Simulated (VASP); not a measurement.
# NbAl3 in VASP: notebook

The runs below take NbAl3 through single point, with r2SCAN.

All numbers are computed with VASP 6.6.1; they aren't measurements. Logs are shortened: lines on timing, memory, paths and dates and some standing lists are left out, and cuts for length are marked.

## (1) The cell of the first run

Symmetry: Cm, No. 8, monoclinic system. The conventional cell has a = 9.402 Å, b = 3.834 Å, c = 3.834 Å, α = 90.00°, β = 114.07°, γ = 90.00°. Within 3.6 Å of Al (site symmetry m) lie 4 Nb at 2.71 Å and 8 Al at 2.86 to 2.89 Å. Within 3.6 Å of Al (site symmetry m) lie 8 Al at 2.70 to 2.88 Å and 4 Nb at 2.88 Å. Within 3.6 Å of Al (site symmetry m) lie 8 Al at 2.70 to 2.89 Å and 4 Nb at 2.86 to 2.89 Å. Nb (site symmetry m) has 12 Al at 2.71 to 2.89 Å within 3.6 Å.

## (2) Single point, r2SCAN

POSCAR reads:

```
NbAl3
1.0
   -1.9169830000      1.9169830000      4.2924500000
    1.9169830000     -1.9169830000      4.2924500000
    1.9169830000      1.9169830000     -4.2924500000
Al Nb
3 1
Direct
    0.5000000000      0.5000000000      0.0000000000
    0.7500000000      0.2500000000      0.5000000000
    0.2500000000      0.7552165304      0.5052165304
    0.0000000000      0.0000000000      0.0000000000
```

INCAR.step1 reads:

```
ALGO = Normal
EDIFF = 1E-4
ENCUT = 520
GGA = PE
ISMEAR = 0
LASPH = True
LCHARG = False
LREAL = False
LWAVE = True
NBANDS = 19
NELM = 100
PREC = Accurate
SIGMA = 0.1
```

INCAR.step2 reads:

```
ALGO = Normal
EDIFF = 1E-7
ENCUT = 520
ISIF = 2
ISMEAR = 0
ISTART = 1
LASPH = True
LCHARG = True
LELF = True
LMIXTAU = True
LREAL = False
LVHAR = True
LWAVE = False
METAGGA = R2SCAN
NBANDS = 19
NELM = 100
PREC = Accurate
SIGMA = 0.1
```

KPOINTS reads:

```
k-points
0
Gamma
  8 8 8
```

Potentials or basis: VASP PAW PBE potentials, release 64 (Al, Nb_sv).

On the command line:

```console
$ cat potpaw_PBE.64/Al/POTCAR potpaw_PBE.64/Nb_sv/POTCAR > POTCAR
$ cp INCAR.step1 INCAR
$ mpirun -np 1 vasp_std > vasp.out
$ cp INCAR.step2 INCAR
$ mpirun -np 1 vasp_std > vasp.out
```

OUTCAR:

```text
EDIFF = 1E-7
   ENCUT = 520
   ISIF = 2
   ISMEAR = 0
   ISTART = 1
   LASPH = True
   LREAL = False
   METAGGA = R2SCAN
   NELM = 100
   PREC = Accurate

 ion  position               nearest neighbor table
   1  0.500  0.500  0.000-   4 2.71   4 2.71   4 2.71   4 2.71   3 2.86   2 2.88   2 2.88   2 2.88
                             2 2.88   3 2.88   3 2.88   3 2.89
   2  0.750  0.250  0.500-   3 2.70   3 2.70   3 2.73   3 2.73   1 2.88   4 2.88   1 2.88   4 2.88
                             1 2.88   4 2.88   1 2.88   4 2.88
   3  0.250  0.755  0.505-   2 2.70   2 2.70   2 2.73   2 2.73   4 2.86   1 2.86   1 2.88   4 2.88
                             1 2.88   4 2.88   4 2.89   1 2.89
   4  0.000  0.000  0.000-   1 2.71   1 2.71   1 2.71   1 2.71   3 2.86   2 2.88   2 2.88   2 2.88
                             2 2.88   3 2.88   3 2.88   3 2.89

  LATTYP: Found a body centered tetragonal cell.
 ALAT       =     3.8339660000
 C/A-ratio  =     2.2391695701

  Lattice vectors:

 A1 = (  -1.9169830000,   1.9169830000,   4.2924500000)
 A2 = (   1.9169830000,  -1.9169830000,   4.2924500000)
 A3 = (   1.9169830000,   1.9169830000,  -4.2924500000)

Analysis of symmetry for initial positions (statically):
=====================================================================
 Subroutine PRICEL returns:
 Original cell was already a primitive cell.

 Routine SETGRP: Setting up the symmetry group for a
 body centered tetragonal supercell.

 Subroutine GETGRP returns: Found  2 space group operations
 (whereof  2 operations were pure point group operations)
 out of a pool of 16 trial point group operations.

The static configuration has the point symmetry C_1h.

Analysis of symmetry for dynamics (positions and initial velocities):
=====================================================================
 Subroutine PRICEL returns:
 Original cell was already a primitive cell.

 Routine SETGRP: Setting up the symmetry group for a
 body centered tetragonal supercell.

 Subroutine GETGRP returns: Found  2 space group operations
 (whereof  2 operations were pure point group operations)
 out of a pool of 16 trial point group operations.

The dynamic configuration has the point symmetry C_1h.

 Subroutine INISYM returns: Found  2 space group operations
 (whereof  2 operations are pure point group operations),
 and found     1 'primitive' translations

----------------------------------------------------------------------------------------

                                     Primitive cell

  volume of cell :      63.0960

  direct lattice vectors                    reciprocal lattice vectors
    -1.916983000  1.916983000  4.292450000     0.000000000  0.260826518  0.116483593
     1.916983000 -1.916983000  4.292450000     0.260826518  0.000000000  0.116483593
     1.916983000  1.916983000 -4.292450000     0.260826518  0.260826518  0.000000000

  length of vectors
     5.076886314  5.076886314  5.076886314     0.285655211  0.285655211  0.368864398

  position of ions in fractional coordinates (direct lattice)
     0.500000000  0.500000000  0.000000000
     0.750000000  0.250000000  0.500000000
     0.250000000  0.755216530  0.505216530
     0.000000000  0.000000000  0.000000000

  ion indices of the primitive-cell ions
   primitive index   ion index
                 1           1
                 2           2
                 3           3
                 4           4

----------------------------------------------------------------------------------------

 KPOINTS: k-points

Automatic generation of k-mesh.
 Grid dimensions read from file:
 generate k-points for:    8    8    8

 Generating k-lattice:

  Cartesian coordinates                     Fractional coordinates (reciprocal lattice)
     0.000000000  0.032603315  0.014560449     0.125000000  0.000000000  0.000000000
     0.032603315  0.000000000  0.014560449     0.000000000  0.125000000  0.000000000
     0.032603315  0.032603315  0.000000000     0.000000000  0.000000000  0.125000000

  Length of vectors
     0.035706901  0.035706901  0.046108050

  Shift w.r.t. Gamma in fractional coordinates (k-lattice)
     0.000000000  0.000000000  0.000000000

 Subroutine IBZKPT returns following result:
 ===========================================

 Found    150 irreducible k-points:

 Following reciprocal coordinates:
            Coordinates               Weight
  0.000000  0.000000  0.000000      1.000000
  0.125000  0.000000 -0.000000      4.000000
  0.000000  0.125000 -0.000000      2.000000
  0.125000  0.000000 -0.125000      2.000000
  0.250000  0.000000 -0.000000      4.000000
  0.000000  0.250000 -0.000000      2.000000
[... 16 lines left out ...]
  0.500000  0.000000 -0.375000      4.000000
  0.500000  0.125000 -0.000000      4.000000
 [... further k-points ...]
   k-points           NKPTS =    150   k-points in BZ     NKDIM =    150   number of bands    NBANDS=     19
   number of dos      NEDOS =    301   number of ions     NIONS =      4
   total plane-waves  NPLWV =  64000
   dimension x,y,z NGX =    40 NGY =   40 NGZ =   40
   dimension x,y,z NGXF=    80 NGYF=   80 NGZF=   80
   ions per type =               3   1
   NGX,Y,Z   is equivalent  to a cutoff of  13.10, 13.10, 13.10 a.u.
   NGXF,Y,Z  is equivalent  to a cutoff of  26.20, 26.20, 26.20 a.u.
 SYSTEM =  unknown system
   PREC   = accura    normal or accurate (medium, high low for compatibility)
   ISTART =      1    job   : 0-new  1-cont  2-samecut
   ICHARG =      0    charge: 1-file 2-atom 10-const
   ISPIN  =      1    spin polarized calculation?
   LNONCOLLINEAR =      F non collinear calculations
   LSORBIT =      F    spin-orbit coupling
   LASPH  =      T    aspherical Exc in radial PAW
   ENCUT  =  520.0 eV  38.22 Ry    6.18 a.u.   9.44  9.44  9.44*2*pi/ulx,y,z
   NELM   =    100;   NELMIN=  2; NELMDL=  0     # of ELM steps
   EDIFF  = 0.1E-06   stopping-criterion for ELM
   LREAL  =      F    real-space projection
   EDIFFG = 0.1E-05   stopping-criterion for IOM
   NSW    =      0    number of steps for IOM
   IBRION =     -1    ionic relax: 0-MD 1-quasi-New 2-CG
   NFREE  =      0    steps in history (QN), initial steepest desc. (CG)
   ISIF   =      2    stress and relaxation
   ISYM   =      2    0-nonsym 1-usesym 2-fastsym
   POTIM  = 0.5000    time-step for ionic-motion
   TEBEG  =    0.0;   TEEND  =   0.0 temperature during run
   PSTRESS=    0.0 pullay stress
   NELECT =      22.0000    total number of electrons
   NUPDOWN=      -1.0000    fix difference up-down
   EMIN   =  10.00;   EMAX   =-10.00  energy-range for DOS
   EFERMI =   0.00;   METHOD = LEGACY
   ISMEAR =     0;   SIGMA  =   0.10  broadening in eV -4-tet -1-fermi 0-gaus
   EFERMI_NEDOS =   21; number of points for ismear=-14 and -15
   IALGO  =     38    algorithm
   IMIX   =      4    mixing-type and parameters
     AMIX     =   0.40;   BMIX     =  1.00
     AMIX_MAG =   1.60;   BMIX_MAG =  1.00
  volume/ion in A,a.u.               =      15.77       106.45
  Fermi-wavevector in a.u.,A,eV,Ry     =   1.152255  2.177446 18.064330  1.327691
  Thomas-Fermi vector in A             =   2.288907
   LORBIT       =      0    0 simple, 1 ext, 2 COOP (PROOUT), +10 PAW based schemes
   METAGGA = R2SCAN    functional components
   LHFCALC =     F    Hartree Fock is set to
   AEXX    =    0.0000 exact exchange contribution
   IVDW    =     0    specifies the selected vdW correction
   LEPSILON=     F    determine dielectric tensor
   LRPA    =     F    only Hartree local field effects (RPA)
 non-spin polarized calculation
 Gauss-broadening in eV      SIGMA  =   0.10
  energy-cutoff  :      520.00
  volume of cell :       63.10
 maximum number of plane-waves:      1735
 NGX is ok and might be reduce to    40
   NGX = 19   NGY = 19   NGZ = 19

 number of electron      22.0000000 magnetization

 Free energy of the ion-electron system (eV)
  ---------------------------------------------------
  ext. energy  EPLUGINS =         0.00000000
  ---------------------------------------------------
  free energy    TOTEN  =       -46.99041792 eV

  energy without entropy =      -46.98879562  energy(sigma->0) =      -46.98960677

 E-fermi :   9.5560     XC(G=0): -11.9097

 val. band max:        9.5526141952   @ k =   0.0000   0.0000   0.0000
 cond. band min:       9.5769317694   @ k =  -0.1250  -0.1250   0.1250
 fundamental gap:      0.0243175742
 Fermi energy:         9.5560028620

 k-point     1 :       0.0000    0.0000    0.0000
  band No.  band energies     occupation
      1     -46.7780      2.00000
      2     -22.2504      2.00000
      3     -22.2504      2.00000
      4     -22.1074      2.00000
      5      -1.4981      2.00000
      6       5.6143      2.00000
[... 11 lines left out ...]
     18      14.5419      0.00000
     19      16.5440      0.00000

 k-point     2 :       0.1250    0.0000   -0.0000
  band No.  band energies     occupation
      1     -46.7775      2.00000
      2     -22.2617      2.00000
      3     -22.2496      2.00000
      4     -22.1069      2.00000
      5      -1.2795      2.00000
      6       5.2274      2.00000
[... 11 lines left out ...]
     18      15.1120      0.00000
     19      16.9355      0.00000

 k-point     3 :       0.0000    0.1250   -0.0000
  band No.  band energies     occupation
      1     -46.7775      2.00000
      2     -22.2617      2.00000
      3     -22.2496      2.00000
      4     -22.1069      2.00000
      5      -1.2796      2.00000
      6       5.2186      2.00000
[... 11 lines left out ...]
     18      15.1051      0.00000
     19      16.9523      0.00000

 k-point     4 :       0.1250    0.0000   -0.1250
  band No.  band energies     occupation
      1     -46.7775      2.00000
      2     -22.2617      2.00000
      3     -22.2496      2.00000
      4     -22.1069      2.00000
      5      -1.2793      2.00000
      6       5.2362      2.00000
[... 407 lines left out ...]
     18      15.8855      0.00000
     19      17.0324      0.00000

 k-point    23 :       0.5000    0.0000   -0.3750
  band No.  band energies     occupation
      1     -46.7746      2.00000
      2     -22.3143      2.00000
      3     -22.2563      2.00000
      4     -22.1041      2.00000
      5       0.7349      2.00000
      6       3.0033      2.00000
[... 11 lines left out ...]
     18      15.9052      0.00000
     19      17.0338      0.00000

 k-point    24 :       0.5000    0.1250   -0.0000
  band No.  band energies     occupation
      1     -46.7741      2.00000
      2     -22.3252      2.00000
      3     -22.2554      2.00000
      4     -22.1029      2.00000
      5       1.6005      2.00000
      6       2.0318      2.00000
[... 11 lines left out ...]
     18      16.1691      0.00000
     19      16.8749      0.00000

 [... further k-points ...]
[... 5 lines left out ...]
  --------------------------------------------------------------------------------------
  -------------------------------------------------------------------------------------
  Total       -0.1561709     -0.1557621     -0.2443972      0.0000000      0.0000000      0.0426752
  in kB       -3.9656012     -3.9552186     -6.2059029      0.0000000      0.0000000      1.0836374
  external PRESSURE =      -4.7089076 kB  Pullay stress =       0.0000000 kB

 VOLUME and BASIS-vectors are now :
 -----------------------------------------------------------------------------
  energy-cutoff  :      520.00
  volume of cell :       63.10
      direct lattice vectors                 reciprocal lattice vectors
    -1.916983000  1.916983000  4.292450000     0.000000000  0.260826518  0.116483593
     1.916983000 -1.916983000  4.292450000     0.260826518  0.000000000  0.116483593
     1.916983000  1.916983000 -4.292450000     0.260826518  0.260826518  0.000000000

 POSITION                                       TOTAL-FORCE (eV/Angst)
 -----------------------------------------------------------------------------------
      0.00000      0.00000      4.29245         0.020971      0.000000      0.001025
      0.00000      1.91698      2.14622         0.096693      0.000000     -0.000081
      1.93698      0.00000      2.14622        -0.168313     -0.000000      0.000362
      0.00000      0.00000      0.00000         0.050649      0.000000     -0.001306
 -----------------------------------------------------------------------------------
    total drift:                               -0.000049      0.000000      0.000022

  FREE ENERGIE OF THE ION-ELECTRON SYSTEM (eV)
  ---------------------------------------------------
  free  energy   TOTEN  =       -46.9904179237 eV

  energy  without entropy=      -46.9887956156  energy(sigma->0) =      -46.98960677
```

It took 25 min on 1 thread of Intel Xeon Platinum 8375C at 2.90GHz (Ice Lake), shared host; peak memory 0.37 GiB.

Results:

* Free energy: -46.9904 eV
* Pressure: -0.5 GPa
* Largest force: 0.168 eV/Å
* Band gap on the k mesh: zero (band 11 reaches 9.70 eV, above the bottom of band 12 at 9.42 eV)

Forces on the atoms (eV/Å):
```
Al   0.021  0.000  0.001
Al   0.097  0.000  0.000
Al  -0.168  0.000  0.000
Nb   0.051  0.000 -0.001
```

Stress tensor (GPa, compression positive):
```
-0.40  0.00  0.11
 0.00 -0.40  0.00
 0.11  0.00 -0.62
```

Caveat: the PAW data sets were made with another functional, which shifts forces and pressure a little.

(Part 1 of 2 ends here.)
